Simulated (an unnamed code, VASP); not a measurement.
**KMgH3 in two plane-wave programs**

Wanted: the spread between two codes on one cell, functional and k mesh. The cell is taken from a series of runs on this material, whose earlier steps may have relaxed, scaled, displaced or heated it; both programs get it as it stands.

Calculated with the unnamed code; plane waves, with VASP 6.6.1 beside it; PBE0.

## (1) Starting point

The structure is cubic, space group Pm-3m (No. 221). Conventional cell: a = 4.025 Å, b = 4.025 Å, c = 4.025 Å, α = 90.00°, β = 90.00°, γ = 90.00°. Nearest to K lie 12 H at 2.85 Å. Nearest to Mg lie 6 H at 2.01 Å. H has 2 Mg at 2.01 Å and 8 H at 2.85 Å and 4 K at 2.85 Å nearest. Farther neighbours are not listed.

Coordinates:

```cif
data_structure
_symmetry_space_group_name_H-M 'Pm-3m'
_symmetry_Int_Tables_number 221
_cell_length_a 4.0250
_cell_length_b 4.0250
_cell_length_c 4.0250
_cell_angle_alpha 90.000
_cell_angle_beta 90.000
_cell_angle_gamma 90.000
_cell_volume 65.21
loop_
_atom_site_label
_atom_site_type_symbol
_atom_site_symmetry_multiplicity
_atom_site_Wyckoff_symbol
_atom_site_fract_x
_atom_site_fract_y
_atom_site_fract_z
_atom_site_occupancy
K1 K 1 a 0.00000 0.00000 0.00000 1
Mg1 Mg 1 b 0.50000 0.50000 0.50000 1
H1 H 3 c 0.00000 0.50000 0.50000 1
```

## (2) the unnamed code: single point, PBE0

The unnamed code runs on its default PAW (the set named soft_2) files.

With cell and atoms fixed, the geometry can't cause a difference; cores, projectors, grids and the points listed under the comparison can.

File input.yaml:

```yaml
crystal:
  lattice:
    - [4.025, 0.0, 0.0]
    - [0.0, 4.025, 0.0]
    - [0.0, 0.0, 4.025]
  atoms:
    - { symbol: K, position: [0.0, 0.0, 0.0] }
    - { symbol: Mg, position: [0.5, 0.5, 0.5] }
    - { symbol: H, position: [0.0, 0.5, 0.5] }
    - { symbol: H, position: [0.5, 0.0, 0.5] }
    - { symbol: H, position: [0.5, 0.5, 0.0] }
kpoints:
  mp_grid: { grid: [4, 4, 4] }
  band_path:
    path: [[0.0, 0.0, 0.0], [0.0, 0.5, 0.0], [0.5, 0.5, 0.0], [0.5, 0.5, 0.5]]
    npoints: 1
hamiltonian:
  xc: pbe0
scf:
  occupations: { method: fixed }
  n_extra_bands: 5
output:
  eigenvalues: true
```

Launch:

```bash
dft run input.yaml --threads 3 --pin off --max-ram 64512MiB --backend cuda --devices 1 --max-vram 24GiB --events-out ev --progress --plain --runs-dir out
```

Numbers of over 12 decimals in the logs are rounded to 6 here.

Log:

```text
scf.n_extra_bands = 5 over 11 filled bands (N_el = 22.0): the run solves 16 bands
GPUs: using 1 of 1 available (devices: 1).
Engine: dft, x86_64-unknown-linux-gnu
Pseudopotentials: kind: paw
Pseudopotential: K, paw, valence charge 9, recommended cutoff 420 eV (normal), K.paw
Pseudopotential: Mg, paw, valence charge 10, recommended cutoff 420 eV (normal), Mg.paw
Pseudopotential: H, paw, valence charge 1, recommended cutoff 420 eV (normal), H.paw
Functional definition: PBE0
  parameter a = 0.25
  parameter kappa = 0.804
  parameter beta = 0.066725
  exchange = (1 - a)*pbe_x(kappa = kappa, mu = beta*pi^2/3) + a*exact_x
  correlation = pbe_c(beta = beta)
davidson cushion auto → on  (no smearing: the cushion is to keep the highest requested band from converging to the state above it; pin scf.eigensolver.cushion to override)
device memory: the entry about to start is reckoned to put 0.5 GiB on a device that reports 60.7 GiB free (of which the cap on the GPU budget leaves the run 24.0 GiB)
GPU FFT provider: cuFFT
GPU libraries: cuBLAS 13.8.2, cuFFT 12.4.0, cuSOLVER 12.3.4
Crystal: 5 atoms, lattice volume = 65.208 Å³
Basis set: ecut = 420 eV, 1309 PW (Γ)
Bands: 16, of which v1, the nominal top of the filled ones, is band 11 counted from 1 (10 counted from 0)
Symmetry: 48 space group operations
Space group: Pm-3m (ITA 221), of the structure as read, at distance tolerance 4.0e-5 Å
k-points: 10 of 64
Non-local potential: K, projectors of the file, l = 0: 3, l = 1: 2, l = 2: 2
Non-local potential: Mg, projectors of the file, l = 0: 3, l = 1: 2, l = 2: 1
Non-local potential: H, projectors of the file, l = 0: 2, l = 1: 1
PAW form: soft (Blöchl's): semilocal exchange-correlation on the pseudo side does not see the compensation charge
PAW frozen core: K, regenerated for the run's functional, and the local potential with it (the file was generated under x = pbe(κ = 0.804, μ = 0.219515), c = pbe(β = 0.066725))
PAW frozen core: Mg, regenerated for the run's functional, and the local potential with it (the file was generated under x = pbe(κ = 0.804, μ = 0.219515), c = pbe(β = 0.066725))
PAW one-centre angular grid: K, 110 points (default); XC on 64 Gauss nodes
PAW one-centre angular grid: Mg, 110 points (default); XC on 64 Gauss nodes
PAW one-centre angular grid: H, 110 points (default); XC on 64 Gauss nodes
Initial density: superposition of atomic densities (neutral atoms: chi_scale 0, normalization atom), corrected by the library's trained network
Initial wavefunctions: pseudopotential atomic-orbital guess
GPU buffer pool allocated for 19683 grid points (all kernels)
GPU transforms: local potential and band sums: pruned to the plane-wave sphere, on 27×27×27
Functional: x = pbe(κ = 0.804, μ = 0.219515), c = pbe(β = 0.066725), warm-up for x = 0.75 pbe(κ = 0.804, μ = 0.219515) + 0.25 exact, c = pbe(β = 0.066725)
SCF iter   1: F=—  HF=-3510.502309 eV  |F-HF|=—  |Δ(HF+E_count)|=         —  Δρ=4.43e-4  dr2=6.15e-5  ethr=1.77e-3  ⟨swp⟩=2.0  Hψ=1240  notcnv=0
preconditioner: auto → none  [insulator: Δε(μ)=2.445 eV  Ē_g=13.710 eV  n_scr=18 (ndim 8)  ℏωp=15.9 eV  f_vac=0.000]
SCF iter   2: F=-3510.502509 eV  HF=-3510.502457 eV  |F-HF|=5.25e-5  |Δ(HF+E_count)|=   1.48e-4  Δρ=1.74e-4  dr2=7.25e-6  ethr=2.80e-7  ⟨swp⟩=5.2  Hψ=555  notcnv=0  defer=1
SCF 1 stopped early in 2 iterations: F = -3510.502509 eV  dr2 = 7.25e-6
  greatest PAW one-centre occupation: 1.000 electrons in one spin orbital (limit 2), on the Mg atom at site 1 (counted from 0), in its partial waves of l = 0
device memory: the entry about to start is reckoned to put 1.2 GiB on a device that reports 61.0 GiB free (of which the cap on the GPU budget leaves the run 24.0 GiB)
GPU FFT provider: cuFFT
GPU libraries: cuBLAS 13.8.2, cuFFT 12.4.0, cuSOLVER 12.3.4
Initial density: handed on by an earlier stage of this run
Initial wavefunctions: those handed on with the density
GPU buffer pool allocated for 19683 grid points (all kernels)
GPU transforms: local potential and band sums: pruned to the plane-wave sphere, on 27×27×27
Functional: x = 0.75 pbe(κ = 0.804, μ = 0.219515) + 0.25 exact, c = pbe(β = 0.066725)
Exchange kernel: α = 0.2500, full range, Wigner–Seitz truncation, v(0) = 8883.7152 eV·Å³, q-mesh 4×4×4, nearest image of the exchange supercell L = 16.10 Å, pair-density grid 18×18×18, without the augmentation charges, whose exchange is taken in its separable form by FFT convolution over the k-point mesh (sized by the pseudopotential files, 27×27×27 at the most), smooth part of the exact exchange by density-matrix convolution in up to 1.52 GiB of GPU memory as planned if the GPU has room (build and FFT work areas not counted)
Frozen-core exchange: fock
SCF iter   1: F=—  HF=-3512.323316 eV  |F-HF|=—  |Δ(HF+E_count)|=         —  Δρ=2.99e-3  dr2=2.55e-3  ethr=3.29e-7  ⟨swp⟩=8.5  Hψ=940  notcnv=0
preconditioner: auto → none  [insulator: Δε(μ)=4.139 eV  Ē_g=16.278 eV  n_scr=18 (ndim 8)  ℏωp=15.9 eV  f_vac=0.000]
SCF iter   2: F=—  HF=-3512.321942 eV  |F-HF|=—  |Δ(HF+E_count)|=   1.37e-3  Δρ=1.13e-3  dr2=5.69e-4  ethr=3.29e-7  ⟨swp⟩=4.4  Hψ=580  notcnv=0
SCF iter   3: F=—  HF=-3512.321882 eV  |F-HF|=—  |Δ(HF+E_count)|=   6.06e-5  Δρ=2.12e-4  dr2=5.05e-4  ethr=3.29e-7  ⟨swp⟩=3.0  Hψ=486  notcnv=0
SCF iter   4: F=—  HF=-3512.325911 eV  |F-HF|=—  |Δ(HF+E_count)|=   4.03e-3  Δρ=3.47e-4  dr2=7.74e-5  ethr=4.72e-8  ⟨swp⟩=6.1  Hψ=707  notcnv=0  defer=1
iter 5 solved again at ethr=5.74e-10 eV; its pass at ethr=4.72e-8 eV (dr2=1.26e-7 eV) is discarded
SCF iter   5: F=—  HF=-3512.325884 eV  |F-HF|=—  |Δ(HF+E_count)|=   2.70e-5  Δρ=3.14e-5  dr2=1.17e-5  ethr=5.74e-10  ⟨swp⟩=3.5  Hψ=895  notcnv=0
SCF iter   6: F=-3512.325956 eV  HF=-3512.325958 eV  |F-HF|=1.94e-6  |Δ(HF+E_count)|=   7.42e-5  Δρ=7.40e-5  dr2=3.87e-6  ethr=5.74e-10  ⟨swp⟩=6.6  Hψ=732  notcnv=0  defer=1
SCF 2 stopped early in 6 iterations: F = -3512.325956 eV  dr2 = 3.87e-6
hybrid outer 1: dexx = +4.748e-3 eV, tail = 5.24e-5 eV
GPU FFT provider: cuFFT
GPU libraries: cuBLAS 13.8.2, cuFFT 12.4.0, cuSOLVER 12.3.4
GPU buffer pool allocated for 19683 grid points (all kernels)
GPU transforms: local potential and band sums: pruned to the plane-wave sphere, on 27×27×27
Exchange kernel: α = 0.2500, full range, Wigner–Seitz truncation, v(0) = 8883.7152 eV·Å³, q-mesh 4×4×4, nearest image of the exchange supercell L = 16.10 Å, pair-density grid 18×18×18, without the augmentation charges, whose exchange is taken in its separable form by FFT convolution over the k-point mesh (sized by the pseudopotential files, 27×27×27 at the most), smooth part of the exact exchange by density-matrix convolution in up to 1.52 GiB of GPU memory as planned if the GPU has room (build and FFT work areas not counted)
Frozen-core exchange: fock
SCF iter   1: F=—  HF=-3512.325946 eV  |F-HF|=—  |Δ(HF+E_count)|=         —  Δρ=5.83e-5  dr2=1.42e-6  ethr=1.19e-6  ⟨swp⟩=2.6  Hψ=366  notcnv=0
preconditioner: auto → none  [insulator: Δε(μ)=4.189 eV  Ē_g=16.299 eV  n_scr=18 (ndim 8)  ℏωp=15.9 eV  f_vac=0.000]
iter 2 solved again at ethr=3.33e-10 eV; its pass at ethr=6.12e-9 eV (dr2=7.32e-8 eV) is discarded
SCF iter   2: F=—  HF=-3512.325946 eV  |F-HF|=—  |Δ(HF+E_count)|=   4.97e-7  Δρ=2.00e-5  dr2=1.17e-7  ethr=3.33e-10  ⟨swp⟩=2.4  Hψ=878  notcnv=0  defer=1
SCF iter   3: F=-3512.325946 eV  HF=-3512.325946 eV  |F-HF|=3.87e-9  |Δ(HF+E_count)|=   1.81e-8  Δρ=4.76e-6  dr2=4.50e-8  ethr=3.33e-10  ⟨swp⟩=3.2  Hψ=427  notcnv=0
SCF 3 converged in 3 iterations: F = -3512.325946 eV  dr2 = 4.50e-8
hybrid outer 2: dexx = +2.190e-7 eV, tail = 1.18e-7 eV, Δε = 3.46e-3 eV (about 3.64e-4 eV left of the loop's levels)
the search or the solves at the SCF's close seem to have found levels that the self-consistency loop had missed (the run counts 1). By its estimate they hold under 1e-12 electrons; where the run keeps them, the occupations were computed again with them
device memory: the entry about to start is reckoned to put 0.3 GiB on a device that reports 60.9 GiB free (of which the cap on the GPU budget leaves the run 24.0 GiB)
NSCF: frozen V_eff on 4 k-points
hybrid SCF converged: 2 outer / 9 inner (+2 warm-up), last move |dexx| = 2.19e-7 eV, tail = 1.18e-7 eV
Stability not checked: this state was not tested for a lower state beside it, because the functional holds exact exchange (a hybrid, or Hartree-Fock), whose exchange loop this test does not read (fock_operator; see scf.lower_state_search)
Free energy (F): -3512.325946 eV
Frozen-core exchange: fock
Harris-Foulkes:  -3512.325946 eV  (|F-HF|=3.87e-9)
Internal energy: -3512.325946 eV  (E = F + TS)
E sigma→0 (E₀):  -3512.325946 eV
Fermi energy:    1.981366 eV
--- Per-component energies (eV) ---
  E_band       = -537.016227
  E_kinetic    = 371.528712
  E_local      = -2262.857999  (includes V_loc(G=0)·N_el)
  E_nonlocal   = 111.226167
  E_hartree    = 801.947794
  E_xc         = -147.920352
  E_vxc        = -183.631892  (∫ρ·V_xc dr)
  E_exx        = -89.867213  (= α·E_x^exact, valence–valence)
  E_paw        = -1031.334875  (= ΣΔE_a)
  E_vpaw       = 2.561297  (= ΣTr[D̂ρ^β])
  E_aug_tail   = -0.003324  (compensation charges beyond the density's cutoff)
  E_ewald      = -1264.876380
  E_core_change = -0.168475  (= ΣΔE_core)
  E_smearing   = -0.000000  (= −TS)
  E_closure    = -0.000000  (closes the sum)
  Σ components = -3512.325946   (vs F -3512.325946, Δ=-4.55e-13)
--- Band table (eV; the first three rows and the last of 10) ---
  k-point 0: bands = [... 7 lower, -11.4211, -4.0522, 1.5013, 1.5013, 9.6861, 9.6861, 9.6861, 12.3397, ... 1 higher]
  k-point 1: bands = [... 7 lower, -11.4109, -3.4168, 0.5171, 1.7270, 9.5210, 9.5210, 10.1720, 10.9410, ... 1 higher]
  k-point 2: bands = [... 7 lower, -11.4006, -2.2214, -1.0132, 1.9814, 9.3305, 9.3305, 9.9020, 11.5456, ... 1 higher]
  k-point 9: bands = [... 7 lower, -11.5587, -0.2989, -0.2989, -0.2989, 6.1694, 9.5162, 9.5162, 9.5162, ... 1 higher]
```

It took 13 s on 1 × NVIDIA H100 80GB HBM3 (shared by up to 3 runs) with 3 threads of AMD EPYC 7R13 (Zen 3), shared host.

In the SCF lines HF is the Harris–Foulkes energy and dr2 the Hartree energy of the density residual, in eV; the loop may stop once dr2 is under the threshold and the program's other checks hold. Hψ counts applications of the Hamiltonian.

[end of part 1 of 2]

[Lines on the potential files, build, host, timing and source positions are cut from VASP's logs without a mark.]

[Logs are printed without paths, hosts, clocks, repeated set-up lines and the standing remarks that a program may print on its own settings, such as how far it seeks lower states.]

[Hosts, paths, dates, database ids (printed as entryN), source tags and the programs' standing remarks are cut or masked in the printed files.]

[VASP runs that did not converge can be left out without a line of their own.]
